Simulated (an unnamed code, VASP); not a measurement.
# PRu in two plane-wave programs, part 2 of 2

Aim: how closely do two programs agree when they are given the same cell, functional and k mesh? The cell is taken from a series of runs on this material, whose earlier steps may have relaxed, scaled, displaced or heated it; both programs get it as it stands.

VASP 6.6.1 and the unnamed code.

So far: Set-up; VASP: relaxation of cell and atoms, BLYP with D3(BJ).

**3. The unnamed code: relaxation of cell and atoms, BLYP with D3(BJ)**

Level of this step: the unnamed code beside VASP: Kohn-Sham DFT, plane waves, BLYP with D3(BJ) (unnamed code).

The unnamed code runs on its default PAW (the set named soft_2) files.

The same cell, functional (in two slightly different forms), mesh and smearing now go to the unnamed code, which takes its cutoff from its data sets.

input.yaml

```yaml
crystal:
  lattice:
    - [5.5333869869, 0.0, 0.0]
    - [0.0, 3.18493435, 0.0]
    - [0.0, 0.0, 6.1312627877]
  atoms:
    - { symbol: P, position: [0.68971157, 0.25, 0.06585528] }
    - { symbol: P, position: [0.31028843, 0.75, 0.93414472] }
    - { symbol: P, position: [0.18971157, 0.25, 0.43414472] }
    - { symbol: P, position: [0.81028843, 0.75, 0.56585528] }
    - { symbol: Ru, position: [0.48605919, 0.25, 0.70712388] }
    - { symbol: Ru, position: [0.51394081, 0.75, 0.29287612] }
    - { symbol: Ru, position: [0.98605919, 0.25, 0.79287612] }
    - { symbol: Ru, position: [0.01394081, 0.75, 0.20712388] }
kpoints:
  mp_grid: { grid: [6, 10, 6] }
hamiltonian:
  xc: blyp
  dispersion: d3bj
scf:
  occupations: { method: gaussian, width: 0.1 }
output:
  forces: true
  stress: true
  eigenvalues: true
relax:
  adjacent_minimum: "off"
  f_tol: 0.005
  max_steps: 60
  cell: { stress_tol: 0.03 }
```

On the command line:

```
$ dft run input.yaml --threads 4 --pin off --max-ram 16384MiB --backend cpu --events-out ev --progress --plain --runs-dir out
```

Numbers of over 12 decimals in the logs are rounded to 6 here.

The program printed:

```text
Engine: dft, aarch64-unknown-linux-gnu
Pseudopotentials: kind: paw
Pseudopotential: P, paw, valence charge 5, recommended cutoff 420 eV (normal), P.paw
Pseudopotential: Ru, paw, valence charge 16, recommended cutoff 420 eV (normal), Ru.paw
Functional definition: BLYP
  parameter beta = 0.0042
  parameter a = 0.04918
  parameter b = 0.132
  parameter c = 0.2533
  parameter d = 0.349
  exchange = b88_x(beta = beta)
  correlation = lyp_c(a = a, b = b, c = c, d = d)
Crystal: 8 atoms, lattice volume = 108.054 Å³
Basis set: ecut = 420 eV, 2141 PW (Γ), exchange–correlation on 80×48×90 points (8 copies of the dense FFT grid, shifted against one another)
Bands: 51, of which v1, the nominal top of the filled ones, is band 42 counted from 1 (41 counted from 0)
Symmetry: 8 space group operations
Space group: Pnma (ITA 62), of the structure as read, at distance tolerance 4.8e-5 Å
k-points: 96 of 360
Non-local potential: P, projectors of the file, l = 0: 2, l = 1: 2, l = 2: 2
Non-local potential: Ru, projectors of the file, l = 0: 3, l = 1: 2, l = 2: 2, l = 3: 1
PAW form: soft (Blöchl's): semilocal exchange-correlation on the pseudo side does not see the compensation charge
PAW frozen core: P, regenerated for the run's functional, and the local potential with it (the file was generated under x = pbe(κ = 0.804, μ = 0.219515), c = pbe(β = 0.066725))
PAW frozen core: Ru, regenerated for the run's functional, and the local potential with it (the file was generated under x = pbe(κ = 0.804, μ = 0.219515), c = pbe(β = 0.066725))
PAW one-centre angular grid: P, 110 points (default); XC on 64 Gauss nodes
PAW one-centre angular grid: Ru, 590 points (default); XC on 64 Gauss nodes
Initial density: superposition of atomic densities (neutral atoms: chi_scale 0, normalization atom), corrected by the library's trained network
Initial wavefunctions: pseudopotential atomic-orbital guess
Functional: x = b88, c = lyp
SCF iter   1: F=—  HF=-26621.859360 eV  |F-HF|=—  |Δ(HF+E_count)|=         —  Δρ=1.71e-2  dr2=2.91e-1  ethr=1.77e-3  ⟨swp⟩=7.1  Hψ=19121  notcnv=0
preconditioner: auto → Kerker (q_TF=auto, 2.616 Å⁻¹)  [metal: Δε(μ)=0.002 eV  Ē_g=7.140 eV  σ=0.100 eV  W_gap=0.01  n_scr=38 (ndim 8)  ℏωp=25.8 eV  f_vac=0.000  D(μ)=5.80/eV (n_scr^D=60)]
SCF iter   2: F=—  HF=-26621.803632 eV  |F-HF|=—  |Δ(HF+E_count)|=   5.57e-2  Δρ=8.38e-3  dr2=7.22e-2  ethr=3.46e-4  ⟨swp⟩=2.0  Hψ=6128  notcnv=0  defer=91
SCF iter   3: F=—  HF=-26621.785723 eV  |F-HF|=—  |Δ(HF+E_count)|=   1.79e-2  Δρ=1.80e-3  dr2=3.54e-3  ethr=8.59e-5  ⟨swp⟩=2.0  Hψ=6809  notcnv=0  defer=91
SCF iter   4: F=—  HF=-26621.785143 eV  |F-HF|=—  |Δ(HF+E_count)|=   5.80e-4  Δρ=3.56e-4  dr2=1.33e-4  ethr=4.21e-6  ⟨swp⟩=2.2  Hψ=6664  notcnv=0  defer=91
SCF iter   5: F=—  HF=-26621.785178 eV  |F-HF|=—  |Δ(HF+E_count)|=   3.52e-5  Δρ=1.03e-4  dr2=1.02e-5  ethr=1.58e-7  ⟨swp⟩=2.0  Hψ=8410  notcnv=0  defer=91
SCF iter   6: F=—  HF=-26621.785177 eV  |F-HF|=—  |Δ(HF+E_count)|=   1.19e-6  Δρ=2.08e-5  dr2=3.96e-7  ethr=1.21e-8  ⟨swp⟩=2.0  Hψ=7139  notcnv=0  defer=92
SCF iter   7: F=-26621.785177 eV  HF=-26621.785177 eV  |F-HF|=9.46e-11  |Δ(HF+E_count)|=   2.03e-7  Δρ=4.43e-6  dr2=1.57e-8  ethr=1.19e-10  ⟨swp⟩=9.6  Hψ=21380  notcnv=0
SCF 1 converged in 7 iterations: F = -26621.785177 eV  dr2 = 1.57e-8
  greatest PAW one-centre occupation: 0.999 electrons in one spin orbital (limit 2), on the Ru atom at site 7 (counted from 0), in its partial waves of l = 0
relax step   1: F+E_penalty+E_count = -26621.78517698 eV  Δ(F+E_penalty+E_count) = +0.000e0 eV  max|allowed force component| = 1.567e-1 eV/Å  Δτ_max = 0.0000 Å  P = -0.537 GPa  Ω = 108.054 Å³  (7 SCF iters, dr2 threshold 1.00e-7 eV, accepted)
[...]
relax step   7: F+E_penalty+E_count = -26621.80227986 eV  Δ(F+E_penalty+E_count) = -2.830e-5 eV  max|allowed force component| = 2.144e-5 eV/Å  Δτ_max = 0.0007 Å  P = -0.002 GPa  Ω = 107.331 Å³  energy of the carried Pulay correction = +2.036e-4 eV  (6 SCF iters, dr2 threshold 2.66e-8 eV, accepted)
[...]
relax step   8: F+E_penalty+E_count = -26621.80210255 eV  Δ(F+E_penalty+E_count) = +1.773e-4 eV  max|allowed force component| = 1.136e-5 eV/Å  Δτ_max = 0.0000 Å  P = -0.003 GPa  Ω = 107.331 Å³  stress off target by 4.99e-3 GPa  SCF on the basis re-selected at this cell (its energy is not comparable with the rows above)  (8 SCF iters)
basis re-selected at this cell: Δ(F+E_penalty+E_count) = +1.773e-4 eV, ΔP = -0.002 GPa vs the last step (what re-selecting the basis moved, of the pressure what is left beyond the Pulay correction that the steps carried, after the strain that the cell walked since its last selection, with what the two solves' SCF thresholds leave and, on support functions, any second-order correction that the steps lacked; it is no m [...]
SCF converged after 8 iterations
Free energy (F): -26621.802103 eV
Harris-Foulkes:  -26621.802103 eV  (|F-HF|=3.64e-12)
Internal energy: -26621.775225 eV  (E = F + TS)
E sigma→0 (E₀):  -26621.788664 eV
Entropy (-TS):   -0.026878 eV (-3.360 meV/atom)
Fermi energy:    18.652578 eV
--- Per-component energies (eV) ---
  E_band       = -304.213182
  E_kinetic    = 2374.130776
  E_local      = -6943.232884  (includes V_loc(G=0)·N_el)
  E_nonlocal   = 1516.171622
  E_hartree    = 2428.060426
  E_xc         = -999.675990
  E_vxc        = -1187.679351  (∫ρ·V_xc dr)
  E_paw        = -16215.167564  (= ΣΔE_a)
  E_vpaw       = -919.723344  (= ΣTr[D̂ρ^β])
  E_aug_tail   = -0.000854  (compensation charges beyond the density's cutoff)
  E_ewald      = -8772.084812
  E_disp       = -10.397886  (pairwise vdW)
  E_core_change = 0.421942  (= ΣΔE_core)
  E_smearing   = -0.026878  (= −TS)
  E_closure    = 0.000000  (closes the sum)
  Σ components = -26621.802103   (vs F -26621.802103, Δ=0.00e0)
--- Forces (eV/Å), atoms counted from 1 ---
  atom   1  P      0.00000700    -0.00000000    -0.00000230
  atom   2  P     -0.00000700     0.00000000     0.00000230
  atom   3  P      0.00000700     0.00000000     0.00000230
  atom   4  P     -0.00000700    -0.00000000    -0.00000230
  atom   5  Ru    -0.00001136    -0.00000000    -0.00000868
  atom   6  Ru     0.00001136     0.00000000     0.00000868
  atom   7  Ru    -0.00001136    -0.00000000     0.00000868
  atom   8  Ru     0.00001136     0.00000000    -0.00000868
  max |Σ_I F_I| component: 4.34e-19 eV/Å
--- Stress (GPa, compression-positive) ---
       -0.003876      -0.000000       0.000000
       -0.000000      -0.004985       0.000000
        0.000000       0.000000      -0.001420
  P = ⅓ Tr σ = -0.0034 GPa (-0.034 kbar)
--- Band table (eV; the first three rows and the last of 96) ---
  k-point 0: bands = [... 38 lower, 17.4671, 17.5494, 17.9001, 18.1170, 18.1221, 19.3537, 19.9453, 20.7100, ... 5 higher]
  k-point 1: bands = [... 38 lower, 16.9716, 17.6166, 17.9018, 18.0845, 18.6533, 19.3389, 20.1995, 20.6418, ... 5 higher]
  k-point 2: bands = [... 38 lower, 16.7565, 17.4589, 17.7610, 18.0151, 19.5884, 19.5970, 20.4438, 20.5157, ... 5 higher]
  k-point 95: bands = [... 38 lower, 17.3407, 17.3407, 18.6704, 18.6704, 18.6704, 18.6704, 20.9889, 20.9889, ... 5 higher]
--- Relaxed structure (7 steps of the walk, 7 accepted, 1 SCFs on fresh bases) ---
  F+E_penalty+E_count = -26621.80210255 eV   max|allowed force component| = 1.136e-5 eV/Å   (the final SCF, on the basis selected at the relaxed cell)
  cell:  # Å, volume = 107.3311 Å³
    - [5.529295, 0.0, 0.0]
    - [0.0, 3.156878, 0.0]
    - [0.0, 0.0, 6.148910]
  atoms:
    - { symbol: P, position: [0.692555, 0.25, 0.065407] }
    - { symbol: P, position: [0.307445, 0.75, 0.934593] }
    - { symbol: P, position: [0.192555, 0.25, 0.434593] }
    - { symbol: P, position: [0.807445, 0.75, 0.565407] }
    - { symbol: Ru, position: [0.492387, 0.25, 0.706384] }
    - { symbol: Ru, position: [0.507613, 0.75, 0.293616] }
    - { symbol: Ru, position: [0.992387, 0.25, 0.793616] }
    - { symbol: Ru, position: [0.00761291, 0.75, 0.206384] }
```

It took 74 s on 4 threads of Arm Neoverse V1, shared host; peak memory 0.72 GiB.

The column dr2 measures how far the density is from self-consistency, as an energy; F and HF (Harris–Foulkes) agree once it is small.

**4. Comparison**

Known differences besides the potentials themselves: the data sets hold 84 valence electrons in the unnamed code (on its default PAW (the set named soft_2) files) and 76 in VASP; the cutoff is 420 eV in the unnamed code and 500 eV in VASP; the unnamed code makes its cores anew for this functional, VASP keeps those of its PBE data sets; VASP's log shows a relativistic correction to its local exchange, the unnamed code's none; the unnamed code adds a Pulay correction to the stress that steers its cell, VASP none. Total energies have different zeros and are not compared.

The two programs side by side:

```tsv
quantity	unnamed code	VASP	difference
volume (Å³)	107.33	107.61	-0.26 %
edge a after relaxation, in the typed setting (Å)	5.529	5.535	-0.11 %
edge b after relaxation, in the typed setting (Å)	3.157	3.159	-0.05 %
edge c after relaxation, in the typed setting (Å)	6.149	6.155	-0.10 %
```

**5. What came out**

```json
{"difference in volume (relaxation of cell and atoms, BLYP with D3(BJ))": "-0.26 %"}
```

The difference in volume is -0.26 % (relaxation of cell and atoms, BLYP with D3(BJ)), within the 1.2 % picked in this series as the mark of a large difference, as far as the stopping tolerances let one tell. The data sets hold unlike numbers of valence electrons (84 in the unnamed code and 76 in VASP), so part of the differences may come from the potentials. 1 further pair of this series is not shown here. Such differences can come from data sets, numerical settings and the points named under the comparisons, not from the functional's error against experiment.

[Lines on the potential files, build, host, timing and source positions are cut from VASP's logs without a mark.]

[Logs are printed without paths, hosts, clocks, repeated set-up lines and the standing remarks that a program may print on its own settings, such as how far it seeks lower states.]

[Hosts, paths, dates, database ids (printed as entryN), source tags and the programs' standing remarks are cut or masked in the printed files.]

[VASP runs that did not converge can be left out without a line of their own.]
